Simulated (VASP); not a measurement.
# Pb4SBr6 (P1) in VASP: a series of runs

Runs on Pb4SBr6. Level: PBE+D3(BJ). Tasks: single point, molecular dynamics.

Everything below comes from runs of VASP 6.6.1. Logs are shortened: lines on timing, memory, paths and dates and some standing lists are left out, and cuts for length are marked.

**1. The cell of the first run**

The typed cell holds 22 atoms: a = 9.053 Å, b = 10.325 Å, c = 10.379 Å, α = 62.19°, β = 77.49°, γ = 77.38°.

**2. Single point, PBE+D3(BJ)**

File INCAR:

```
PREC = Accurate
ENCUT = 520
EDIFF = 1E-6
ISMEAR = -1
SIGMA = 0.11
LREAL = Auto
LASPH = T
NELM = 100
ALGO = Normal
ISIF = 2
LWAVE = F
LCHARG = T
GGA = PE
IVDW = 12
LELF = T
LVHAR = T
NBANDS = 121
```

File KPOINTS:

```
Automatic mesh
0
Gamma
  1 1 1
```

File POSCAR:

```
Pb4SBr6
1.0
    9.0525840000      0.0000000000      0.0000000000
    2.2557620000     10.0758590000      0.0000000000
    2.2475800000      4.4594250000      9.0984030000
Pb S Br
8 2 12
Direct
    0.0039686350      0.9487408005      0.0716059730
    0.3787573526      0.0453327767      0.4863930516
    0.2346372867      0.5831130482      0.4390330919
    0.1404980661      0.5184313152      0.9789959842
    0.4835507857      0.9658349495      0.0324892182
    0.8757778490      0.0136905506      0.4777871457
    0.7403079622      0.5821172794      0.4392199378
    0.6368087116      0.5169756766      0.9821503840
   -0.0262333056      0.7050416359      0.3063174933
    0.5154464645      0.7115418471      0.2605951836
    0.3141816079      0.8310397214      0.9282947788
    0.1710017086      0.0798624368      0.1501802020
    0.4325628720      0.4166091946      0.8459396666
    0.0827594983      0.1200975034      0.6041170082
    0.3341660438      0.4253689110      0.2284247027
    0.1546894922      0.7744201313      0.6003581068
    0.8116809655      0.8388840856      0.9070053283
    0.7019681196      0.0934539309      0.1891211018
    0.9170937242      0.4405929045      0.8554798023
    0.5826269643      0.1691534702      0.5643627788
    0.8813045286      0.3725381897      0.2059812035
    0.6343848345      0.7863409281      0.5910267989
```

Potentials or basis: VASP PAW PBE potentials, release 64 (Pb_d, S, Br).

On the command line:

```bash
$ cat potpaw_PBE.64/Pb_d/POTCAR potpaw_PBE.64/S/POTCAR potpaw_PBE.64/Br/POTCAR > POTCAR
$ mpirun -np 1 vasp_gam > vasp.out
```

OUTCAR:

```text
PREC = Accurate
   ENCUT = 520
   EDIFF = 1E-6
   ISMEAR = -1
   LREAL = Auto
   LASPH = T
   NELM = 100
   ISIF = 2
   GGA = PE
   IVDW = 12
 IVDW          = 12

 ion  position               nearest neighbor table
   1  0.004  0.949  0.072-   9 2.58  12 2.69  18 3.11  11 3.16  17 3.35
   2  0.379  0.045  0.486-  14 2.80  20 2.89  22 3.06  16 3.42
   3  0.235  0.583  0.439-   9 2.75  10 2.97  16 3.03  15 3.17
   4  0.140  0.518  0.979-  13 2.93  21 3.03  19 3.03  15 3.10
   5  0.484  0.966  0.032-  10 2.60  11 2.92  12 3.05  17 3.23
   6  0.876  0.014  0.478-  20 2.98  14 3.12  16 3.14  22 3.20  18 3.36  21 3.46
   7  0.740  0.582  0.439-   9 2.50  10 2.74  22 3.07
   8  0.637  0.517  0.982-  19 2.73  13 3.13  21 3.17  15 3.28
   9  0.974  0.705  0.306-   7 2.50   1 2.58   3 2.75
  10  0.515  0.712  0.261-   5 2.60   7 2.74   3 2.97
  11  0.314  0.831  0.928-   5 2.92   1 3.16
  12  0.171  0.080  0.150-   1 2.69   5 3.05
  13  0.433  0.417  0.846-   4 2.93   8 3.13
  14  0.083  0.120  0.604-   2 2.80   6 3.12
  15  0.334  0.425  0.228-   4 3.10   3 3.17   8 3.28
  16  0.155  0.774  0.600-   3 3.03   6 3.14   2 3.42
  17  0.812  0.839  0.907-   5 3.23   1 3.35
  18  0.702  0.093  0.189-   1 3.11   6 3.36
  19  0.917  0.441  0.855-   8 2.73   4 3.03
  20  0.583  0.169  0.564-   2 2.89   6 2.98
  21  0.881  0.373  0.206-   4 3.03   8 3.17   6 3.46
  22  0.634  0.786  0.591-   2 3.06   7 3.07   6 3.20

  LATTYP: Found a triclinic cell.
 ALAT       =    10.3252795017
 B/A-ratio  =     1.0355460694
 C/A-ratio  =     0.8767398499
 COS(alpha) =     0.0007652234
 COS(beta)  =     0.2184698244
 COS(gamma) =     0.5127566516

  Lattice vectors:

 A1 = (  -2.2557620000, -10.0758590000,   0.0000000000)
 A2 = (  -0.0081820000,  -5.6164340000,   9.0984030000)
 A3 = (  -9.0525840000,   0.0000000000,   0.0000000000)

Analysis of symmetry for initial positions (statically):
=====================================================================
 Subroutine PRICEL returns:
 Original cell was already a primitive cell.

 Routine SETGRP: Setting up the symmetry group for a
 triclinic supercell.

 Subroutine GETGRP returns: Found  1 space group operations
 (whereof  1 operations were pure point group operations)
 out of a pool of  2 trial point group operations.

The static configuration has the point symmetry C_1 .

Analysis of symmetry for dynamics (positions and initial velocities):
=====================================================================
 Subroutine PRICEL returns:
 Original cell was already a primitive cell.

 Routine SETGRP: Setting up the symmetry group for a
 triclinic supercell.

 Subroutine GETGRP returns: Found  1 space group operations
 (whereof  1 operations were pure point group operations)
 out of a pool of  2 trial point group operations.

The dynamic configuration has the point symmetry C_1 .

 Subroutine INISYM returns: Found  1 space group operations
 (whereof  1 operations are pure point group operations),
 and found     1 'primitive' translations

----------------------------------------------------------------------------------------

                                     Primitive cell

  volume of cell :     829.8886

  direct lattice vectors                    reciprocal lattice vectors
     9.052584000  0.000000000  0.000000000     0.110465697 -0.024730827 -0.015166972
     2.255762000 10.075859000  0.000000000     0.000000000  0.099247121 -0.048644261
     2.247580000  4.459425000  9.098403000     0.000000000  0.000000000  0.109909398

  length of vectors
     9.052584000 10.325279502 10.378777594     0.114211738  0.110527170  0.109909398

  position of ions in fractional coordinates (direct lattice)
     0.003968635  0.948740800  0.071605973
     0.378757353  0.045332777  0.486393052
     0.234637287  0.583113048  0.439033092
     0.140498066  0.518431315  0.978995984
     0.483550786  0.965834949  0.032489218
     0.875777849  0.013690551  0.477787146
[... 14 lines left out ...]
     0.881304529  0.372538190  0.205981204
     0.634384834  0.786340928  0.591026799

  ion indices of the primitive-cell ions
   primitive index   ion index
                 1           1
                 2           2
                 3           3
                 4           4
                 5           5
                 6           6
[... 14 lines left out ...]
                21          21
                22          22

----------------------------------------------------------------------------------------

 KPOINTS: Automatic mesh

Automatic generation of k-mesh.
 Grid dimensions read from file:
 generate k-points for:    1    1    1

 Generating k-lattice:

  Cartesian coordinates                     Fractional coordinates (reciprocal lattice)
     0.110465697 -0.024730827 -0.015166972     1.000000000 -0.000000000 -0.000000000
     0.000000000  0.099247121 -0.048644261     0.000000000  1.000000000  0.000000000
     0.000000000  0.000000000  0.109909398     0.000000000  0.000000000  1.000000000

  Length of vectors
     0.114211738  0.110527170  0.109909398

  Shift w.r.t. Gamma in fractional coordinates (k-lattice)
     0.000000000  0.000000000  0.000000000

 Subroutine IBZKPT returns following result:
 ===========================================

 Found      1 irreducible k-points:

 Following reciprocal coordinates:
            Coordinates               Weight
  0.000000  0.000000  0.000000      1.000000
   k-points           NKPTS =      1   k-points in BZ     NKDIM =      1   number of bands    NBANDS=    121
   number of dos      NEDOS =    301   number of ions     NIONS =     22
   total plane-waves  NPLWV = 448000
   dimension x,y,z NGX =    70 NGY =   80 NGZ =   80
   dimension x,y,z NGXF=   140 NGYF=  160 NGZF=  160
   ions per type =               8   2  12
   NGX,Y,Z   is equivalent  to a cutoff of  12.86, 12.88, 12.81 a.u.
   NGXF,Y,Z  is equivalent  to a cutoff of  25.71, 25.76, 25.63 a.u.
 SYSTEM =  unknown system
   PREC   = accura    normal or accurate (medium, high low for compatibility)
   ISTART =      0    job   : 0-new  1-cont  2-samecut
   ICHARG =      2    charge: 1-file 2-atom 10-const
   ISPIN  =      1    spin polarized calculation?
   LNONCOLLINEAR =      F non collinear calculations
   LSORBIT =      F    spin-orbit coupling
   LASPH  =      T    aspherical Exc in radial PAW
   ENCUT  =  520.0 eV  38.22 Ry    6.18 a.u.  16.83 19.20 19.30*2*pi/ulx,y,z
   NELM   =    100;   NELMIN=  2; NELMDL= -5     # of ELM steps
   EDIFF  = 0.1E-05   stopping-criterion for ELM
   LREAL  =      T    real-space projection
   EDIFFG = 0.1E-04   stopping-criterion for IOM
   NSW    =      0    number of steps for IOM
   IBRION =     -1    ionic relax: 0-MD 1-quasi-New 2-CG
   NFREE  =      0    steps in history (QN), initial steepest desc. (CG)
   ISIF   =      2    stress and relaxation
   ISYM   =      2    0-nonsym 1-usesym 2-fastsym
   POTIM  = 0.5000    time-step for ionic-motion
   TEBEG  =    0.0;   TEEND  =   0.0 temperature during run
   PSTRESS=    0.0 pullay stress
   NELECT =     208.0000    total number of electrons
   NUPDOWN=      -1.0000    fix difference up-down
   EMIN   =  10.00;   EMAX   =-10.00  energy-range for DOS
   EFERMI =   0.00;   METHOD = LEGACY
   ISMEAR =    -1;   SIGMA  =   0.11  broadening in eV -4-tet -1-fermi 0-gaus
   EFERMI_NEDOS =   21; number of points for ismear=-14 and -15
   IALGO  =     38    algorithm
   IMIX   =      4    mixing-type and parameters
     AMIX     =   0.40;   BMIX     =  1.00
     AMIX_MAG =   1.60;   BMIX_MAG =  1.00
  volume/ion in A,a.u.               =      37.72       254.56
  Fermi-wavevector in a.u.,A,eV,Ry     =   1.032181  1.950540 14.495624  1.065398
  Thomas-Fermi vector in A             =   2.166366
   LORBIT       =      0    0 simple, 1 ext, 2 COOP (PROOUT), +10 PAW based schemes
   GGA     = PE    functional components
   LHFCALC =     F    Hartree Fock is set to
   AEXX    =    0.0000 exact exchange contribution
   IVDW    =    12    specifies the selected vdW correction
   LEPSILON=     F    determine dielectric tensor
   LRPA    =     F    only Hartree local field effects (RPA)
 non-spin polarized calculation
  energy-cutoff  :      520.00
  volume of cell :      829.89
 maximum number of plane-waves:     11149
 NGX is ok and might be reduce to    70
   NGX = 33   NGY = 39   NGZ = 39

 number of electron     208.0000000 magnetization

 Free energy of the ion-electron system (eV)
  ---------------------------------------------------
  ext. energy  EPLUGINS =         0.00000000
  ---------------------------------------------------
  free energy    TOTEN  =       -72.75113105 eV

  energy without entropy =      -72.75085235  energy(sigma->0) =      -72.75099170

 E-fermi :   2.0025     XC(G=0):  -7.8291

 val. band max:        0.8968338745   @ k =   0.0000   0.0000   0.0000
 cond. band min:       3.1206872039   @ k =   0.0000   0.0000   0.0000
 fundamental gap:      2.2238533295
 Fermi energy:         2.0024964914

 k-point     1 :       0.0000    0.0000    0.0000
  band No.  band energies     occupation
      1     -15.6077      2.00000
      2     -15.6002      2.00000
      3     -15.5764      2.00000
      4     -15.5554      2.00000
      5     -15.5384      2.00000
      6     -15.5376      2.00000
[... 108 lines left out ...]
    115       4.5788      0.00000
    116       4.6404      0.00000
 [bands above 116 left out]

------------------------ aborting loop because EDIFF is reached ----------------------------------------

 Edisp (eV)   -5.33492

 E8    (eV) :    -2.3821

  FORCE on cell =-STRESS in cart. coord.  units (eV):
  Direction    XX          YY          ZZ          XY          YZ          ZX
  --------------------------------------------------------------------------------------
  -------------------------------------------------------------------------------------
  Total      -3.25109    -5.70974    -6.15502     0.47952     0.03804    -1.39831
  in kB      -6.27653   -11.02319   -11.88283     0.92576     0.07344    -2.69958
  external pressure =       -9.73 kB  Pullay stress =        0.00 kB

 VOLUME and BASIS-vectors are now :
 -----------------------------------------------------------------------------
  energy-cutoff  :      520.00
  volume of cell :      829.89
      direct lattice vectors                 reciprocal lattice vectors
     9.052584000  0.000000000  0.000000000     0.110465697 -0.024730827 -0.015166972
     2.255762000 10.075859000  0.000000000     0.000000000  0.099247121 -0.048644261
     2.247580000  4.459425000  9.098403000     0.000000000  0.000000000  0.109909398

 POSITION                                       TOTAL-FORCE (eV/Angst)
 -----------------------------------------------------------------------------------
      2.33700      9.87870      0.65150        -1.231566     -0.175602     -1.367943
      4.62420      2.62580      4.42540         0.156164     -0.120641     -0.412399
      4.42620      7.83320      3.99450         0.443868     -0.014431     -0.149831
      4.64170      9.58940      8.90730        -0.144925      0.273729      0.054901
      6.62910      9.87650      0.29560         0.606394      0.020091     -0.319976
      9.03280      2.26860      4.34710        -0.121168      0.108998     -0.012342
[... 14 lines left out ...]
      9.28140      4.67220      1.87410        -0.011415      0.427706      0.679240
      8.84500     10.55870      5.37740         0.183186     -0.195887      0.203339
 -----------------------------------------------------------------------------------
    total drift:                               -0.002056     -0.000407      0.001703

  FREE ENERGIE OF THE ION-ELECTRON SYSTEM (eV)
  ---------------------------------------------------
  free  energy   TOTEN  =       -78.0860481530 eV

  energy  without entropy=      -78.0857694532  energy(sigma->0) =      -78.08590880
```

It took 2.2 min on 1 thread of Intel Xeon 6975P-C (Granite Rapids), shared host; peak memory 0.83 GiB.

Results:

- Free energy: -78.0860 eV
- Pressure: -1.0 GPa
- Largest force: 1.849 eV/Å
- Dispersion energy per atom: -0.242 eV

Forces in eV/Å, atoms in the order of the input:
```
Pb  -1.232 -0.176 -1.368
Pb   0.156 -0.121 -0.412
Pb   0.444 -0.014 -0.150
Pb  -0.145  0.274  0.055
Pb   0.606  0.020 -0.320
Pb  -0.121  0.109 -0.012
Pb  -1.191 -0.321  0.462
Pb  -0.181  0.454  0.370
S    1.145 -0.043  0.112
S   -0.292 -0.308  0.794
Br  -0.016 -0.213 -0.151
Br   0.847  0.839  0.667
Br   0.084 -0.013  0.049
Br  -0.366  0.524  0.032
Br  -0.165 -0.272  0.076
Br   0.080 -0.280 -0.182
Br  -0.156 -0.220  0.009
Br  -0.105 -0.072 -0.005
Br   0.402 -0.622 -1.014
Br   0.035  0.223  0.106
Br  -0.011  0.428  0.679
Br   0.183 -0.196  0.203
```

Stress tensor (GPa, compression positive):
```
-0.63  0.09 -0.27
 0.09 -1.10  0.01
-0.27  0.01 -1.19
```

Levels at points of the mesh, in eV from the Fermi level:
```csv
k point,band 102,band 103,band 104,band 105,band 106,band 107
"(0.00, 0.00, 0.00)",-1.42,-1.31,-1.11,1.12,1.22,1.55
```

Caveat: the k points lie up to 0.72 Å⁻¹ apart; the atoms stand as in a frame of molecular dynamics; spin-orbit coupling is left out, which moves the levels of the heavy elements; forces of over 1 eV/Å act on the atoms, so gaps and moduli don't describe the material at rest.

[end of part 1 of 2]
